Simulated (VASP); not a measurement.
# MgTl (Pm-3m) in VASP: single point with r2SCAN

Aim: the single point of MgTl with r2SCAN.

All numbers are computed with VASP 6.6.1; they aren't measurements. Logs are shortened: lines on timing, memory, paths and dates and some standing lists are left out, and cuts for length are marked.

## Step 1: The cell of the first run

It takes space group Pm-3m (No. 221, cubic). The conventional cell has a = 3.604 Å, b = 3.604 Å, c = 3.604 Å, α = 90.00°, β = 90.00°, γ = 90.00°. Within 4.1 Å of Mg (site symmetry m-3m) lie 8 Tl at 3.12 Å and 6 Mg at 3.60 Å. Within 4.1 Å of Tl (site symmetry m-3m) lie 8 Mg at 3.12 Å and 6 Tl at 3.60 Å.

## Step 2: Single point, r2SCAN

File POSCAR:

```
MgTl
1.0
    3.6036502730      0.0000000000      0.0000000000
    0.0000000000      3.6036502730      0.0000000000
    0.0000000000      0.0000000000      3.6036502730
Mg Tl
1 1
Direct
    0.0000000000      0.0000000000      0.0000000000
    0.5000000000      0.5000000000      0.5000000000
```

File INCAR.step1:

```
SYSTEM = MgTl
PREC = Accurate ; ENCUT = 660
ISMEAR = 1 ; SIGMA = 0.05
LREAL = .False. ; LASPH = .True.
NELM = 120 ; NBANDS = 14
GGA = PE ; ALGO = Normal
EDIFF = 1E-5 ; LWAVE = .True.
LCHARG = .False. ; GGA_COMPAT = .False.
```

File INCAR.step2:

```
SYSTEM = MgTl
PREC = Accurate ; ENCUT = 660
EDIFF = 1E-6 ; ISMEAR = 1
SIGMA = 0.05 ; LREAL = .False.
LASPH = .True. ; NELM = 120
ALGO = Normal ; ISIF = 2
LWAVE = .False. ; LCHARG = .False.
METAGGA = R2SCAN ; LMIXTAU = .True.
NBANDS = 14 ; ISTART = 1
GGA_COMPAT = .False.
```

File KPOINTS:

```
regular mesh
0
Gamma
  8 8 8
  0 0 0
```

Potentials or basis: VASP PAW PBE potentials, release 64 (Mg, Tl_d).

Launch:

```sh
$ cat potpaw_PBE.64/Mg/POTCAR potpaw_PBE.64/Tl_d/POTCAR > POTCAR
$ cp INCAR.step1 INCAR
$ mpirun -np 1 vasp_std > vasp.out
$ cp INCAR.step2 INCAR
$ mpirun -np 1 vasp_std > vasp.out
```

OUTCAR:

```text
SYSTEM = MgTl
   PREC = Accurate
   ENCUT = 660
   EDIFF = 1E-6
   ISMEAR = 1
   LREAL = .False.
   LASPH = .True.
   NELM = 120
   ISIF = 2
   METAGGA = R2SCAN
   ISTART = 1

 ion  position               nearest neighbor table
   1  0.000  0.000  0.000-   2 3.12   2 3.12   2 3.12   2 3.12   2 3.12   2 3.12   2 3.12   2 3.12

   2  0.500  0.500  0.500-   1 3.12   1 3.12   1 3.12   1 3.12   1 3.12   1 3.12   1 3.12   1 3.12

  LATTYP: Found a simple cubic cell.
 ALAT       =     3.6036502730

  Lattice vectors:

 A1 = (   3.6036502730,   0.0000000000,   0.0000000000)
 A2 = (   0.0000000000,   3.6036502730,   0.0000000000)
 A3 = (   0.0000000000,   0.0000000000,   3.6036502730)

Analysis of symmetry for initial positions (statically):
=====================================================================
 Subroutine PRICEL returns:
 Original cell was already a primitive cell.

 Routine SETGRP: Setting up the symmetry group for a
 simple cubic supercell.

 Subroutine GETGRP returns: Found 48 space group operations
 (whereof 48 operations were pure point group operations)
 out of a pool of 48 trial point group operations.

The static configuration has the point symmetry O_h .

Analysis of symmetry for dynamics (positions and initial velocities):
=====================================================================
 Subroutine PRICEL returns:
 Original cell was already a primitive cell.

 Routine SETGRP: Setting up the symmetry group for a
 simple cubic supercell.

 Subroutine GETGRP returns: Found 48 space group operations
 (whereof 48 operations were pure point group operations)
 out of a pool of 48 trial point group operations.

The dynamic configuration has the point symmetry O_h .

 Subroutine INISYM returns: Found 48 space group operations
 (whereof 48 operations are pure point group operations),
 and found     1 'primitive' translations

----------------------------------------------------------------------------------------

                                     Primitive cell

  volume of cell :      46.7981

  direct lattice vectors                    reciprocal lattice vectors
     3.603650273  0.000000000  0.000000000     0.277496406  0.000000000  0.000000000
     0.000000000  3.603650273  0.000000000     0.000000000  0.277496406  0.000000000
     0.000000000  0.000000000  3.603650273     0.000000000  0.000000000  0.277496406

  length of vectors
     3.603650273  3.603650273  3.603650273     0.277496406  0.277496406  0.277496406

  position of ions in fractional coordinates (direct lattice)
     0.000000000  0.000000000  0.000000000
     0.500000000  0.500000000  0.500000000

  ion indices of the primitive-cell ions
   primitive index   ion index
                 1           1
                 2           2

----------------------------------------------------------------------------------------

 KPOINTS: regular mesh

Automatic generation of k-mesh.
 Grid dimensions read from file:
 generate k-points for:    8    8    8

 Generating k-lattice:

  Cartesian coordinates                     Fractional coordinates (reciprocal lattice)
     0.034687051  0.000000000  0.000000000     0.125000000  0.000000000  0.000000000
     0.000000000  0.034687051  0.000000000     0.000000000  0.125000000  0.000000000
     0.000000000  0.000000000  0.034687051     0.000000000  0.000000000  0.125000000

  Length of vectors
     0.034687051  0.034687051  0.034687051

  Shift w.r.t. Gamma in fractional coordinates (k-lattice)
     0.000000000  0.000000000  0.000000000

 Subroutine IBZKPT returns following result:
 ===========================================

 Found     35 irreducible k-points:

 Following reciprocal coordinates:
            Coordinates               Weight
  0.000000  0.000000  0.000000      1.000000
  0.125000  0.000000  0.000000      6.000000
  0.250000  0.000000  0.000000      6.000000
  0.375000  0.000000  0.000000      6.000000
  0.500000  0.000000  0.000000      3.000000
  0.125000  0.125000  0.000000     12.000000
[... 16 lines left out ...]
  0.375000  0.375000  0.125000     24.000000
  0.500000  0.375000  0.125000     24.000000
 [... further k-points ...]
   k-points           NKPTS =     35   k-points in BZ     NKDIM =     35   number of bands    NBANDS=     14
   number of dos      NEDOS =    301   number of ions     NIONS =      2
   total plane-waves  NPLWV =  27000
   dimension x,y,z NGX =    30 NGY =   30 NGZ =   30
   dimension x,y,z NGXF=    60 NGYF=   60 NGZF=   60
   ions per type =               1   1
   NGX,Y,Z   is equivalent  to a cutoff of  13.84, 13.84, 13.84 a.u.
   NGXF,Y,Z  is equivalent  to a cutoff of  27.68, 27.68, 27.68 a.u.
 SYSTEM =  MgTl
   PREC   = accura    normal or accurate (medium, high low for compatibility)
   ISTART =      1    job   : 0-new  1-cont  2-samecut
   ICHARG =      0    charge: 1-file 2-atom 10-const
   ISPIN  =      1    spin polarized calculation?
   LNONCOLLINEAR =      F non collinear calculations
   LSORBIT =      F    spin-orbit coupling
   LASPH  =      T    aspherical Exc in radial PAW
   ENCUT  =  660.0 eV  48.51 Ry    6.96 a.u.   7.55  7.55  7.55*2*pi/ulx,y,z
   NELM   =    120;   NELMIN=  2; NELMDL=  0     # of ELM steps
   EDIFF  = 0.1E-05   stopping-criterion for ELM
   LREAL  =      F    real-space projection
   EDIFFG = 0.1E-04   stopping-criterion for IOM
   NSW    =      0    number of steps for IOM
   IBRION =     -1    ionic relax: 0-MD 1-quasi-New 2-CG
   NFREE  =      0    steps in history (QN), initial steepest desc. (CG)
   ISIF   =      2    stress and relaxation
   ISYM   =      2    0-nonsym 1-usesym 2-fastsym
   POTIM  = 0.5000    time-step for ionic-motion
   TEBEG  =    0.0;   TEEND  =   0.0 temperature during run
   PSTRESS=    0.0 pullay stress
   NELECT =      15.0000    total number of electrons
   NUPDOWN=      -1.0000    fix difference up-down
   EMIN   =  10.00;   EMAX   =-10.00  energy-range for DOS
   EFERMI =   0.00;   METHOD = LEGACY
   ISMEAR =     1;   SIGMA  =   0.05  broadening in eV -4-tet -1-fermi 0-gaus
   EFERMI_NEDOS =   21; number of points for ismear=-14 and -15
   IALGO  =     38    algorithm
   IMIX   =      4    mixing-type and parameters
     AMIX     =   0.40;   BMIX     =  1.00
     AMIX_MAG =   1.60;   BMIX_MAG =  1.00
  volume/ion in A,a.u.               =      23.40       157.90
  Fermi-wavevector in a.u.,A,eV,Ry     =   1.120373  2.117198 17.078516  1.255236
  Thomas-Fermi vector in A             =   2.257019
   LORBIT       =      0    0 simple, 1 ext, 2 COOP (PROOUT), +10 PAW based schemes
   METAGGA = R2SCAN    functional components
   LHFCALC =     F    Hartree Fock is set to
   AEXX    =    0.0000 exact exchange contribution
   IVDW    =     0    specifies the selected vdW correction
   LEPSILON=     F    determine dielectric tensor
   LRPA    =     F    only Hartree local field effects (RPA)
 non-spin polarized calculation
 Methfessel and Paxton  Order N= 1 SIGMA  =   0.05
  energy-cutoff  :      660.00
  volume of cell :       46.80
 maximum number of plane-waves:      1856
   NGX = 15   NGY = 15   NGZ = 15

 number of electron      15.0000004 magnetization

 Free energy of the ion-electron system (eV)
  ---------------------------------------------------
  ext. energy  EPLUGINS =         0.00000000
  ---------------------------------------------------
  free energy    TOTEN  =       -57.38433386 eV

  energy without entropy =      -57.38337563  energy(sigma->0) =      -57.38401445

 E-fermi :   5.7414     XC(G=0): -10.6331

 val. band max:        5.7258840242   @ k =   0.3750   0.2500   0.1250
 cond. band min:       5.7669944442   @ k =   0.5000   0.5000   0.0000
 fundamental gap:      0.0411104200
 Fermi energy:         5.7414199792

 k-point     1 :       0.0000    0.0000    0.0000
  band No.  band energies     occupation
      1      -6.5702      2.00000
      2      -6.5702      2.00000
      3      -6.1695      2.00000
      4      -6.1695      2.00000
      5      -6.1695      2.00000
      6      -4.5304      2.00000
      7       8.3944      0.00000
      8       8.3944      0.00000
      9       8.3944      0.00000
     10      10.0358      0.00000
     11      11.3602      0.00000
     12      11.3602      0.00000
     13      20.7890      0.00000
     14      20.7890      0.00000

 k-point     2 :       0.1250    0.0000    0.0000
  band No.  band energies     occupation
      1      -6.5641      2.00000
      2      -6.5231      2.00000
      3      -6.1921      2.00000
      4      -6.1921      2.00000
      5      -6.1671      2.00000
      6      -4.3314      2.00000
      7       6.3495     -0.00000
      8       8.6184      0.00000
      9       8.6184      0.00000
     10      10.6117      0.00000
     11      11.4453      0.00000
     12      13.2746      0.00000
     13      18.5999      0.00000
     14      18.5999      0.00000

 k-point     3 :       0.2500    0.0000    0.0000
  band No.  band energies     occupation
      1      -6.5492      2.00000
      2      -6.4184      2.00000
      3      -6.2459      2.00000
      4      -6.2459      2.00000
      5      -6.1612      2.00000
      6      -3.7285      2.00000
      7       3.7998      2.00000
      8       9.2544      0.00000
      9       9.2544      0.00000
     10      11.1169      0.00000
     11      11.6837      0.00000
     12      16.3604      0.00000
     13      16.3604      0.00000
     14      16.6143      0.00000

 k-point     4 :       0.3750    0.0000    0.0000
  band No.  band energies     occupation
      1      -6.5342      2.00000
      2      -6.3247      2.00000
      3      -6.2988      2.00000
      4      -6.2988      2.00000
      5      -6.1554      2.00000
      6      -2.7810      2.00000
      7       1.6343      2.00000
      8      10.1610      0.00000
      9      10.1610      0.00000
     10      11.8409      0.00000
     11      11.9958      0.00000
     12      14.5102      0.00000
     13      14.5102      0.00000
     14      15.2511      0.00000

 k-point     5 :       0.5000    0.0000    0.0000
  band No.  band energies     occupation
      1      -6.5280      2.00000
      2      -6.3204      2.00000
      3      -6.3204      2.00000
      4      -6.2885      2.00000
      5      -6.1530      2.00000
      6      -2.0691      2.00000
      7       0.5119      2.00000
      8      10.7631      0.00000
      9      10.7631      0.00000
     10      12.1624      0.00000
     11      12.4109      0.00000
[... 276 lines left out ...]
 k-point    22 :       0.5000    0.2500    0.1250
  band No.  band energies     occupation
      1      -6.4561      2.00000
      2      -6.3827      2.00000
      3      -6.3479      2.00000
      4      -6.2576      2.00000
      5      -6.1259      2.00000
      6      -1.2098      2.00000
      7       1.6169      2.00000
      8       6.3671     -0.00000
      9       8.6829      0.00000
     10       9.7635      0.00000
     11      11.4646      0.00000
     12      15.9259      0.00000
     13      15.9629      0.00000
     14      17.4641      0.00000

 k-point    23 :       0.3750    0.3750    0.1250
  band No.  band energies     occupation
      1      -6.5123      2.00000
      2      -6.3554      2.00000
      3      -6.3159      2.00000
      4      -6.3144      2.00000
      5      -6.0558      2.00000
      6      -1.0012      2.00000
      7       3.5542      2.00000
      8       3.6250      2.00000
      9       7.7811      0.00000
     10       9.9670      0.00000
     11      13.2069      0.00000
     12      13.5601      0.00000
     13      15.5434      0.00000
     14      17.4697      0.00000

 k-point    24 :       0.5000    0.3750    0.1250
  band No.  band energies     occupation
      1      -6.5463      2.00000
      2      -6.3441      2.00000
      3      -6.3388      2.00000
      4      -6.3115      2.00000
      5      -6.0050      2.00000
      6      -0.3779      2.00000
      7       2.5291      2.00000
      8       4.2079      2.00000
      9       6.8402      0.00000
     10      10.7612      0.00000
     11      12.2527      0.00000
     12      14.3518      0.00000
     13      14.6686      0.00000
     14      18.1132      0.00000

 [... further k-points ...]

------------------------ aborting loop because EDIFF is reached ----------------------------------------

  FORCE on cell =-STRESS in cart. coord.  units (eV):
  Direction    XX          YY          ZZ          XY          YZ          ZX
  --------------------------------------------------------------------------------------
  -------------------------------------------------------------------------------------
  Total        0.1945905      0.1945905      0.1945905     -0.0000000      0.0000000     -0.0000000
  in kB        6.6619967      6.6619967      6.6619967     -0.0000000      0.0000000     -0.0000000
  external PRESSURE =       6.6619967 kB  Pullay stress =       0.0000000 kB

 VOLUME and BASIS-vectors are now :
 -----------------------------------------------------------------------------
  energy-cutoff  :      660.00
  volume of cell :       46.80
      direct lattice vectors                 reciprocal lattice vectors
     3.603650273  0.000000000  0.000000000     0.277496406  0.000000000  0.000000000
     0.000000000  3.603650273  0.000000000     0.000000000  0.277496406  0.000000000
     0.000000000  0.000000000  3.603650273     0.000000000  0.000000000  0.277496406

 POSITION                                       TOTAL-FORCE (eV/Angst)
 -----------------------------------------------------------------------------------
      0.00000      0.00000      0.00000         0.000000      0.000000      0.000000
      1.80183      1.80183      1.80183         0.000000      0.000000      0.000000
 -----------------------------------------------------------------------------------
    total drift:                                0.000000      0.000000      0.000000

  FREE ENERGIE OF THE ION-ELECTRON SYSTEM (eV)
  ---------------------------------------------------
  free  energy   TOTEN  =       -57.3843338558 eV

  energy  without entropy=      -57.3833756346  energy(sigma->0) =      -57.38401445
```

It took 1.8 min on 1 thread of Intel Xeon 8481C, shared host; peak memory 0.19 GiB.

What came out:

```yaml
Free_energy: -57.3843 eV
Pressure: 0.7 GPa
Band_gap_on_the_k_mesh: zero (an odd number of electrons rules out a gap without spin polarisation)
```

Caveat: the PAW data sets were made with another functional, which shifts forces and pressure a little; spin-orbit coupling is left out, which moves the levels of the heavy elements.

The gap in the log of VASP goes by the Fermi energy; the results here count the filled bands.